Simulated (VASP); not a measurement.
A run of VASP 6.6.1:

The input INCAR:

```
SYSTEM = Ag3Pt
ALGO = Normal
EDIFF = 1E-8
ENCUT = 520
GGA = PE
ISIF = 2
ISMEAR = -1
LASPH = .True.
LCHARG = .False.
LEFG = .True.
LREAL = .False.
LWAVE = .False.
NBANDS = 30
NELM = 100
PREC = Accurate
SIGMA = 0.08
```

Contents of KPOINTS:

```
k-points
0
Gamma
  11 11 11
  0 0 0
```

The input POSCAR:

```
Ag3Pt
1.0
    3.8940000000      0.0000000000      0.0000000000
    0.0000000000      3.8940000000      0.0000000000
    0.0000000000      0.0000000000      3.8940000000
Ag Pt
3 1
Direct
    0.0000000000      0.5000000000      0.5000000000
    0.5000000000      0.0000000000      0.5000000000
    0.5000000000      0.5000000000      0.0000000000
    0.0000000000      0.0000000000      0.0000000000
```

Potentials or basis: VASP PAW PBE potentials, release 64 (Ag, Pt).

Launch:

```sh
$ cat potpaw_PBE.64/Ag/POTCAR potpaw_PBE.64/Pt/POTCAR > POTCAR
$ mpirun -np 1 vasp_std > vasp.out
```

Hardware: 1 thread of AMD EPYC 9R45 96-Core Processor (Zen 5) (shared host).

Task: Estimate the wall time of this run.

Result: It took 51 s on 1 thread of AMD EPYC 9R45 96-Core Processor (Zen 5) (shared host), peak memory 0.2 GiB. Counts: scf iterations 17, k points 56.
